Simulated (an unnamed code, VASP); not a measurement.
# NaIn (Fd-3m): VASP beside the unnamed code

Aim: how closely do two programs agree when they are given the same cell, functional and k mesh? The cell is taken from a series of runs on this material, whose earlier steps may have relaxed, scaled, displaced or heated it; both programs get it as it stands.

Method: plane waves, with VASP 6.6.1 beside it; PBE, in the unnamed code.

### 1. The starting structure

Symmetry: Fd-3m, No. 227, cubic system. The conventional cell has a = 7.316 Å, b = 7.316 Å, c = 7.316 Å, α = 90.00°, β = 90.00°, γ = 90.00°. Nearest to Na lie 4 Na at 3.17 Å and 4 In at 3.17 Å. In has 4 In at 3.17 Å and 4 Na at 3.17 Å nearest. Farther neighbours are not listed.

### 2. The unnamed code: relaxation of cell and atoms, PBE

The unnamed code runs on its default PAW (the set named soft_2) files.

The relaxed volume is the usual yardstick between codes: in a stiff, nearly cubic crystal its relative difference is about their pressure difference at one cell divided by the bulk modulus.

Input file input.yaml:

```yaml
crystal:
  lattice:
    - [0.0, 3.6579635, 3.6579635]
    - [3.6579635, 0.0, 3.6579635]
    - [3.6579635, 3.6579635, 0.0]
  atoms:
    - { symbol: Na, position: [0.0, 0.0, 0.0] }
    - { symbol: Na, position: [0.25, 0.25, 0.25] }
    - { symbol: In, position: [0.5, 0.5, 0.5] }
    - { symbol: In, position: [0.75, 0.75, 0.75] }
basis:
  ecutwfc: 420
  xc_grid: 2
hamiltonian:
  xc: pbe
kpoints:
  mp_grid: { grid: [9, 9, 9] }
scf:
  occupations: { method: fermi_dirac, width: 0.05 }
  max_iter: 150
output:
  forces: true
  stress: true
relax:
  f_tol: 0.01
  max_steps: 60
  cell: {}
checkpoint:
  write: "../pbe.run"
  compress: false
  write_wavefunctions: false
  write_every: 100000
```

Command:

```bash
dft run input.yaml --threads 1 --pin off --max-ram 2355MiB --backend cpu --events-out ev --progress --plain --runs-dir out
```

Numbers of over 12 decimals in the logs are rounded to 6 here.

What it wrote:

```text
Engine: dft, x86_64-unknown-linux-gnu
Pseudopotentials: kind: paw
Pseudopotential: Na, paw, valence charge 9, recommended cutoff 420 eV (normal), Na.paw
Pseudopotential: In, paw, valence charge 13, recommended cutoff 420 eV (normal), In.paw
Functional definition: PBE
  parameter kappa = 0.804
  parameter beta = 0.066725
  exchange = pbe_x(kappa = kappa, mu = beta*pi^2/3)
  correlation = pbe_c(beta = beta)
Crystal: 4 atoms, lattice volume = 97.892 Å³
Basis set: ecut = 420 eV, 1917 PW (Γ), exchange–correlation on 72×72×72 points (8 copies of the dense FFT grid, shifted against one another)
Bands: 27, of which v1, the nominal top of the filled ones, is band 22 counted from 1 (21 counted from 0)
Symmetry: 48 space group operations
Space group: Fd-3m (ITA 227), of the structure as read, at distance tolerance 4.6e-5 Å
k-points: 35 of 729
Non-local potential: Na, projectors of the file, l = 0: 3, l = 1: 2, l = 2: 1
Non-local potential: In, projectors of the file, l = 0: 2, l = 1: 2, l = 2: 2, l = 3: 2
PAW form: soft (Blöchl's): semilocal exchange-correlation on the pseudo side does not see the compensation charge
PAW one-centre angular grid: Na, 110 points (default); XC on 64 Gauss nodes
PAW one-centre angular grid: In, 590 points (default); XC on 64 Gauss nodes
Initial density: superposition of atomic densities (neutral atoms: chi_scale 0, normalization atom), corrected by the library's trained network
Initial wavefunctions: pseudopotential atomic-orbital guess
Functional: x = pbe(κ = 0.804, μ = 0.219515), c = pbe(β = 0.066725)
SCF iter   1: F=—  HF=-14169.125670 eV  |F-HF|=—  |Δ(HF+E_count)|=         —  Δρ=1.07e-3  dr2=1.68e-3  ethr=1.77e-3  ⟨swp⟩=6.1  Hψ=3992  notcnv=0
preconditioner: auto → Kerker (q_TF=auto, 2.388 Å⁻¹)  [metal: Δε(μ)=0.020 eV  Ē_g=14.330 eV  σ=0.050 eV  W_gap=0.10  n_scr=14 (ndim 8)  ℏωp=19.9 eV  f_vac=0.000  D(μ)=1.12/eV (n_scr^D=0)]
SCF iter   2: F=—  HF=-14169.123135 eV  |F-HF|=—  |Δ(HF+E_count)|=   2.54e-3  Δρ=9.63e-4  dr2=1.24e-3  ethr=3.82e-6  ⟨swp⟩=2.0  Hψ=1975  notcnv=0
SCF iter   3: F=—  HF=-14169.123108 eV  |F-HF|=—  |Δ(HF+E_count)|=   2.70e-5  Δρ=4.29e-4  dr2=4.36e-4  ethr=2.81e-6  ⟨swp⟩=1.0  Hψ=944  notcnv=0
SCF iter   4: F=—  HF=-14169.123015 eV  |F-HF|=—  |Δ(HF+E_count)|=   9.24e-5  Δρ=1.87e-4  dr2=4.41e-5  ethr=9.91e-7  ⟨swp⟩=2.0  Hψ=1079  notcnv=0
SCF iter   5: F=—  HF=-14169.123004 eV  |F-HF|=—  |Δ(HF+E_count)|=   1.15e-5  Δρ=6.19e-5  dr2=4.36e-6  ethr=1.00e-7  ⟨swp⟩=3.0  Hψ=1726  notcnv=0
SCF iter   6: F=—  HF=-14169.123002 eV  |F-HF|=—  |Δ(HF+E_count)|=   2.12e-6  Δρ=2.65e-5  dr2=5.63e-7  ethr=9.91e-9  ⟨swp⟩=2.0  Hψ=1715  notcnv=0
SCF iter   7: F=-14169.123002 eV  HF=-14169.123002 eV  |F-HF|=7.16e-9  |Δ(HF+E_count)|=   1.08e-9  Δρ=6.19e-6  dr2=2.60e-8  ethr=2.27e-10  ⟨swp⟩=3.0  Hψ=3714  notcnv=0
SCF 1 converged in 7 iterations: F = -14169.123002 eV  dr2 = 2.60e-8
  greatest PAW one-centre occupation: 0.999 electrons in one spin orbital (limit 2), on the Na atom at site 1 (counted from 0), in its partial waves of l = 0
relax step   1: F+E_penalty+E_count = -14169.12300181 eV  Δ(F+E_penalty+E_count) = +0.000e0 eV  max|allowed force component| = 8.674e-18 eV/Å  Δτ_max = 0.0000 Å  P = +1.586 GPa  Ω = 97.892 Å³  (7 SCF iters, dr2 threshold 1.00e-7 eV, accepted)
[...]
relax step   2: F+E_penalty+E_count = -14169.14771723 eV  Δ(F+E_penalty+E_count) = -2.472e-2 eV  max|allowed force component| = 6.910e-17 eV/Å  Δτ_max = 0.0000 Å  P = +0.551 GPa  Ω = 101.741 Å³  energy of the carried Pulay correction = -5.308e-4 eV  (5 SCF iters, dr2 threshold 4.00e-7 eV, accepted)
[...]
relax step   3: F+E_penalty+E_count = -14169.15145646 eV  Δ(F+E_penalty+E_count) = -3.739e-3 eV  max|allowed force component| = 6.332e-17 eV/Å  Δτ_max = 0.0000 Å  P = +0.051 GPa  Ω = 103.918 Å³  energy of the carried Pulay correction = -8.221e-4 eV  (5 SCF iters, dr2 threshold 4.00e-7 eV, accepted)
[...]
relax step   4: F+E_penalty+E_count = -14169.15146421 eV  Δ(F+E_penalty+E_count) = -7.749e-6 eV  max|allowed force component| = 4.684e-17 eV/Å  Δτ_max = 0.0000 Å  P = +0.002 GPa  Ω = 104.148 Å³  energy of the carried Pulay correction = -8.524e-4 eV  (5 SCF iters, dr2 threshold 6.61e-9 eV, accepted)
[...]
relax step   5: F+E_penalty+E_count = -14169.15221861 eV  Δ(F+E_penalty+E_count) = -7.544e-4 eV  max|allowed force component| = 6.418e-17 eV/Å  Δτ_max = 0.0000 Å  P = -0.004 GPa  Ω = 104.148 Å³  stress off target by 4.02e-3 GPa  SCF on the basis re-selected at this cell (its energy is not comparable with the rows above)  (7 SCF iters)
basis re-selected at this cell: Δ(F+E_penalty+E_count) = -7.544e-4 eV, ΔP = -0.006 GPa vs the last step (what re-selecting the basis moved, of the pressure what is left beyond the Pulay correction that the steps carried, after the strain that the cell walked since its last selection, with what the two solves' SCF thresholds leave and, on support functions, any second-order correction that the steps lacked; it is no m [...]
SCF converged after 7 iterations
Free energy (F): -14169.152219 eV
Harris-Foulkes:  -14169.152219 eV  (|F-HF|=7.28e-12)
Internal energy: -14169.142754 eV  (E = F + TS)
E sigma→0 (E₀):  -14169.147486 eV
Entropy (-TS):   -0.009465 eV (-2.366 meV/atom)
Fermi energy:    6.908467 eV
--- Per-component energies (eV) ---
  E_band       = -524.955987
  E_kinetic    = 725.049972
  E_local      = -4897.532451  (includes V_loc(G=0)·N_el)
  E_nonlocal   = 961.947930
  E_hartree    = 1832.614586
  E_xc         = -509.249086
  E_vxc        = -299.452546  (∫ρ·V_xc dr)
  E_paw        = -8832.039529  (= ΣΔE_a)
  E_vpaw       = -680.198071  (= ΣTr[D̂ρ^β])
  E_aug_tail   = 0.000002  (compensation charges beyond the density's cutoff)
  E_ewald      = -3449.934178
  E_smearing   = -0.009465  (= −TS)
  E_closure    = -0.000000  (closes the sum)
  Σ components = -14169.152219   (vs F -14169.152219, Δ=0.00e0)
--- Forces (eV/Å), atoms counted from 1 ---
  atom   1  Na     0.00000000     0.00000000     0.00000000
  atom   2  Na    -0.00000000    -0.00000000    -0.00000000
  atom   3  In     0.00000000     0.00000000     0.00000000
  atom   4  In    -0.00000000    -0.00000000    -0.00000000
  max |Σ_I F_I| component: 2.20e-17 eV/Å
--- Stress (GPa, compression-positive) ---
       -0.004019      -0.000000      -0.000000
        0.000000      -0.004019       0.000000
        0.000000       0.000000      -0.004019
  P = ⅓ Tr σ = -0.0040 GPa (-0.040 kbar)
--- Relaxed structure (4 steps of the walk, 4 accepted, 1 SCFs on fresh bases) ---
  F+E_penalty+E_count = -14169.15221861 eV   max|allowed force component| = 6.418e-17 eV/Å   (the final SCF, on the basis selected at the relaxed cell)
  cell:  # Å, volume = 104.1475 Å³
    - [0, 3.734275, 3.734275]
    - [3.734275, 0, 3.734275]
    - [3.734275, 3.734275, 0]
  atoms:
    - { symbol: Na, position: [0, 0, 0] }
    - { symbol: Na, position: [0.25, 0.25, 0.25] }
    - { symbol: In, position: [0.5, 0.5, 0.5] }
    - { symbol: In, position: [0.750000, 0.750000, 0.750000] }
```

Run time: 10 s. Hardware: 1 thread of Intel Xeon Platinum 8488C (Sapphire Rapids), shared host; peak memory 0.47 GiB.

Reading the cycles: dr2 is the Hartree energy of the density residual (eV), the measure of convergence; HF is the Harris–Foulkes estimate of the energy, which meets the free energy F at convergence.

### 3. VASP: relaxation of cell and atoms, PBE

The same cell, functional, mesh and smearing now go to VASP, with its own data sets.

Lines of VASP's logs that name or quote its potential files are left out.

Input file INCAR:

```
SYSTEM = NaIn
  PREC = Accurate
  ENCUT = 600
  EDIFF = 1E-6
  ISMEAR = -1
  SIGMA = 0.05
  LREAL = .False.
  LASPH = .True.
  NELM = 100
  ALGO = Normal
  ISIF = 3
  LWAVE = .False.
  LCHARG = .False.
  GGA = PE
  IBRION = 2
  NSW = 80
  EDIFFG = -0.01
```

Input file POSCAR:

```
NaIn
1.0
    0.0000000000      3.6579635000      3.6579635000
    3.6579635000      0.0000000000      3.6579635000
    3.6579635000      3.6579635000      0.0000000000
Na In
2 2
Direct
    0.0000000000      0.0000000000      0.0000000000
    0.2500000000      0.2500000000      0.2500000000
    0.5000000000      0.5000000000      0.5000000000
    0.7500000000      0.7500000000      0.7500000000
```

Input file KPOINTS:

```
Automatic mesh
0
Gamma
  9 9 9
  0 0 0
```

Potentials, in the order of the species: Na_pv and In_d (PBE family, release 64).

Command:

```bash
mpirun -np 1 vasp_std > vasp.out
```

What it wrote:

```text
[banner, memory and clock lines left out]
POSCAR found type information on POSCAR NaIn
 POSCAR found :  2 types and       4 ions
 LDA part: xc-table for (Slater+PW92), standard interpolation
 POSCAR, INCAR and KPOINTS ok, starting setup
 FFT: planning ... GRIDC
 FFT: planning ... GRID_SOFT
 FFT: planning ... GRID
 WAVECAR not read
 entering main loop
N       E                     dE             d eps       ncg     rms          rms(c)
DAV:   1     0.375934671930E+03    0.37593E+03   -0.22722E+04  1680   0.235E+03
DAV:   2     0.199848075036E+02   -0.35595E+03   -0.35381E+03  1680   0.517E+02
DAV:   3    -0.771318165727E+01   -0.27698E+02   -0.27610E+02  2136   0.175E+02
DAV:   4    -0.845824534472E+01   -0.74506E+00   -0.74501E+00  1952   0.336E+01
DAV:   5    -0.848470721127E+01   -0.26462E-01   -0.26462E-01  2360   0.572E+00    0.381E+00
DAV:   6    -0.838098513620E+01    0.10372E+00   -0.13171E-01  2080   0.519E+00    0.179E+00
DAV:   7    -0.834168831633E+01    0.39297E-01   -0.86598E-02  2064   0.341E+00    0.415E-01
DAV:   8    -0.834019614957E+01    0.14922E-02   -0.10956E-02  2360   0.814E-01    0.101E-01
DAV:   9    -0.834028002138E+01   -0.83872E-04   -0.33190E-04  2216   0.152E-01    0.290E-02
DAV:  10    -0.834027860954E+01    0.14118E-05   -0.46004E-05  2120   0.590E-02    0.197E-02
DAV:  11    -0.834027892460E+01   -0.31506E-06   -0.30649E-06  1528   0.208E-02
   1 F= -.83402789E+01 E0= -.83359675E+01  d E =-.834028E+01
       N       E                     dE             d eps       ncg     rms          rms(c)
DAV:   1    -0.886983436410E+01   -0.52956E+00   -0.14279E+01  2160   0.634E+01    0.438E+00
DAV:   2    -0.844315716522E+01    0.42668E+00   -0.89954E-01  1976   0.146E+01    0.174E+00
DAV:   3    -0.837092636014E+01    0.72231E-01   -0.23244E-01  2200   0.710E+00    0.828E-01
DAV:   4    -0.836765314493E+01    0.32732E-02   -0.37382E-03  1824   0.642E-01    0.514E-01
DAV:   5    -0.836498263464E+01    0.26705E-02   -0.21866E-03  1752   0.263E-01    0.695E-02
DAV:   6    -0.836495429926E+01    0.28335E-04   -0.11940E-04  2040   0.109E-01    0.248E-02
DAV:   7    -0.836495405884E+01    0.24042E-06   -0.51132E-06  1432   0.222E-02
   2 F= -.83649541E+01 E0= -.83603260E+01  d E =-.246751E-01
       N       E                     dE             d eps       ncg     rms          rms(c)
DAV:   1    -0.863625743508E+01   -0.27130E+00   -0.74537E+00  2152   0.451E+01    0.323E+00
DAV:   2    -0.841074853185E+01    0.22551E+00   -0.48269E-01  1968   0.106E+01    0.125E+00
DAV:   3    -0.837332542013E+01    0.37423E-01   -0.11801E-01  2200   0.501E+00    0.625E-01
DAV:   4    -0.837117439779E+01    0.21510E-02   -0.24248E-03  1840   0.499E-01    0.328E-01
DAV:   5    -0.837011891897E+01    0.10555E-02   -0.76075E-04  1856   0.155E-01    0.485E-02
DAV:   6    -0.837010169515E+01    0.17224E-04   -0.56751E-05  1832   0.772E-02    0.125E-02
DAV:   7    -0.837010072357E+01    0.97158E-06   -0.28577E-06  1472   0.208E-02
   3 F= -.83701007E+01 E0= -.83653653E+01  d E =-.298218E-01
[... lines that VASP prints between these steps are left out, but for these:]
 reached required accuracy - stopping structural energy minimisation
```

OUTCAR, selected parts (step 3):

```text
 ion  position               nearest neighbor table
   1  0.000  0.000  0.000-   4 3.17   4 3.17   4 3.17   4 3.17
   2  0.250  0.250  0.250-   3 3.17   3 3.17   3 3.17   3 3.17
   3  0.500  0.500  0.500-   2 3.17   2 3.17   2 3.17   2 3.17   4 3.17   4 3.17   4 3.17   4 3.17

   4  0.750  0.750  0.750-   3 3.17   3 3.17   3 3.17   1 3.17   3 3.17   1 3.17   1 3.17   1 3.17

----------------------------------------------------------------------------------------

  volume of cell :      97.8922

  direct lattice vectors                    reciprocal lattice vectors
     0.000000000  3.657963500  3.657963500    -0.136688078  0.136688078  0.136688078
     3.657963500  0.000000000  3.657963500     0.136688078 -0.136688078  0.136688078
     3.657963500  3.657963500  0.000000000     0.136688078  0.136688078 -0.136688078

 Following reciprocal coordinates:
            Coordinates               Weight
  0.000000  0.000000  0.000000      1.000000
  0.111111  0.000000  0.000000      8.000000
  0.222222  0.000000  0.000000      8.000000
  0.333333  0.000000  0.000000      8.000000
  0.444444  0.000000  0.000000      8.000000
  0.111111  0.111111  0.000000      6.000000
  0.222222  0.111111  0.000000     24.000000
  0.333333  0.111111  0.000000     24.000000
  0.444444  0.111111  0.000000     24.000000
 -0.444444  0.111111  0.000000     24.000000
 -0.333333  0.111111  0.000000     24.000000
 -0.222222  0.111111  0.000000     24.000000
 -0.111111  0.111111  0.000000     12.000000
  0.222222  0.222222  0.000000      6.000000
  0.333333  0.222222  0.000000     24.000000
  0.444444  0.222222  0.000000     24.000000
 -0.444444  0.222222  0.000000     24.000000
 -0.333333  0.222222  0.000000     24.000000
[...]
12      -9.9934      2.00000
     13      -9.9441      2.00000
     14      -9.9195      2.00000
     15      -9.8716      2.00000
     16      -9.8591      2.00000
     17      -1.9986      2.00000
     18       0.3128      2.00000
     19       2.5557      2.00000
     20       3.4251      2.00000
     21       4.9849      0.00023
     22       6.4583      0.00000
     23       7.4499      0.00000
     24       7.9788      0.00000

 k-point    17 :      -0.4444    0.2222    0.0000
  band No.  band energies     occupation
      1     -20.4274      2.00000
      2     -20.4246      2.00000
      3     -20.4099      2.00000
      4     -20.3881      2.00000
      5     -20.3726      2.00000
      6     -20.3705      2.00000
      7     -10.1577      2.00000
      8     -10.1434      2.00000
      9     -10.0820      2.00000
     10     -10.0290      2.00000
     11     -10.0251      2.00000
     12      -9.9816      2.00000
     13      -9.9582      2.00000
     14      -9.9341      2.00000
     15      -9.8658      2.00000
     16      -9.8539      2.00000
     17      -1.6411      2.00000
     18      -0.1891      2.00000
     19       2.2034      2.00000
     20       3.5350      2.00000
     21       4.9841      0.00024
     22       6.9755      0.00000
     23       7.6615      0.00000
     24       7.9894      0.00000

 k-point    18 :      -0.3333    0.2222    0.0000
  band No.  band energies     occupation
      1     -20.4273      2.00000
      2     -20.4235      2.00000
      3     -20.4112      2.00000
      4     -20.3867      2.00000
      5     -20.3737      2.00000
      6     -20.3706      2.00000
      7     -10.1557      2.00000
      8     -10.1451      2.00000
      9     -10.0779      2.00000
     10     -10.0433      2.00000
     11     -10.0245      2.00000
     12      -9.9662      2.00000
     13      -9.9600      2.00000
     14      -9.9385      2.00000
     15      -9.8633      2.00000
     16      -9.8570      2.00000
     17      -1.8654      2.00000
     18       0.1231      2.00000
     19       2.1222      2.00000
     20       3.8124      2.00000
     21       5.1187      0.00002
     22       7.0722      0.00000
     23       7.3911      0.00000
     24       8.3101      0.00000

 k-point    19 :      -0.2222    0.2222    0.0000
  band No.  band energies     occupation
      1     -20.4256      2.00000
      2     -20.4219      2.00000
      3     -20.4137      2.00000
      4     -20.3841      2.00000
      5     -20.3752      2.00000
      6     -20.3720      2.00000
      7     -10.1465      2.00000
      8     -10.1434      2.00000
      9     -10.0875      2.00000
     10     -10.0584      2.00000
     11     -10.0339      2.00000
     12      -9.9604      2.00000
     13      -9.9421      2.00000
     14      -9.9282      2.00000
     15      -9.8685      2.00000
     16      -9.8650      2.00000
     17      -2.3287      2.00000
     18       0.8194      2.00000
     19       2.4212      2.00000
     20       4.2107      1.99674
     21       5.2883      0.00000
     22       7.0011      0.00000
     23       7.2671      0.00000
     24       7.2900      0.00000

 [... further k-points ...]

------------------------ aborting loop because EDIFF is reached ----------------------------------------

  FORCE on cell =-STRESS in cart. coord.  units (eV):
  Direction    XX          YY          ZZ          XY          YZ          ZX
  --------------------------------------------------------------------------------------
  augment   400.44671   400.44671   400.44671     0.00004     0.00004     0.00004
  -------------------------------------------------------------------------------------
  Total        0.0253225      0.0253225      0.0253225      0.0000000      0.0000000     -0.0000000
  in kB        0.3895253      0.3895253      0.3895253      0.0000000      0.0000000     -0.0000000
  external PRESSURE =       0.3895253 kB  Pullay stress =       0.0000000 kB

 VOLUME and BASIS-vectors are now :
 -----------------------------------------------------------------------------
  energy-cutoff  :      600.00
  volume of cell :      104.16
      direct lattice vectors                 reciprocal lattice vectors
    -0.000000000  3.734368813  3.734368813    -0.133891435  0.133891435  0.133891435
     3.734368813 -0.000000000  3.734368813     0.133891435 -0.133891435  0.133891435
     3.734368813  3.734368813 -0.000000000     0.133891435  0.133891435 -0.133891435

 POSITION                                       TOTAL-FORCE (eV/Angst)
 -----------------------------------------------------------------------------------
      0.00000      0.00000     -0.00000        -0.000000      0.000000     -0.000000
      1.86718      1.86718      1.86718         0.000000     -0.000000      0.000000
      3.73437      3.73437      3.73437         0.000000      0.000000      0.000000
      5.60155      5.60155      5.60155        -0.000000     -0.000000     -0.000000
 -----------------------------------------------------------------------------------
    total drift:                               -0.000000     -0.000000      0.000000

  FREE ENERGIE OF THE ION-ELECTRON SYSTEM (eV)
  ---------------------------------------------------
  free  energy   TOTEN  =        -8.3701007236 eV

  energy  without entropy=       -8.3606299504  energy(sigma->0) =       -8.36536534

 reached required accuracy - stopping structural energy minimisation

[... 5 further parts left out ...]
```

CONTCAR:

```
NaIn
   1.00000000000000
    -0.0000000000000000    3.7343688129790618    3.7343688129790618
     3.7343688129790613   -0.0000000000000000    3.7343688129790618
     3.7343688129790613    3.7343688129790618   -0.0000000000000000
  Na              In
     2     2
Direct
     0.0000000000000000    0.0000000000000000    0.0000000000000000
     0.2500000000000000    0.2500000000000000    0.2500000000000000
     0.5000000000000000    0.5000000000000000    0.5000000000000000
     0.7500000000000000    0.7500000000000000    0.7500000000000000
```

### 4. Side by side

Known differences besides the potentials themselves: the data sets hold 44 valence electrons in the unnamed code (on its default PAW (the set named soft_2) files) and 40 in VASP; the cutoff is 420 eV in the unnamed code and 600 eV in VASP; the unnamed code adds a Pulay correction to the stress that steers its cell, VASP none. Total energies have different zeros and are not compared.

Compared:

```
                                         quantity  unnamed   VASP  difference
                                      volume (Å³)  104.15  104.16     -0.01 %
edge a after relaxation, in the typed setting (Å)   5.281   5.281     +0.00 %
```

### 5. Outcome

```
difference in volume (relaxation of cell and atoms, PBE) : -0.0075 %
```

What this shows: The difference in volume is -0.0075 % (relaxation of cell and atoms, PBE), within the 1.2 % picked in this series as the mark of a large difference, as far as the stopping tolerances let one tell. The data sets hold unlike numbers of valence electrons (44 in the unnamed code and 40 in VASP), so part of the differences may come from the potentials. How closely two codes agree says nothing of how well the functional describes the real material.

[Lines on the potential files, build, host, timing and source positions are cut from VASP's logs without a mark.]

[Logs are printed without paths, hosts, clocks, repeated set-up lines and the standing remarks that a program may print on its own settings, such as how far it seeks lower states.]

[Hosts, paths, dates, database ids (printed as entryN), source tags and the programs' standing remarks are cut or masked in the printed files.]

[VASP runs that did not converge can be left out without a line of their own.]
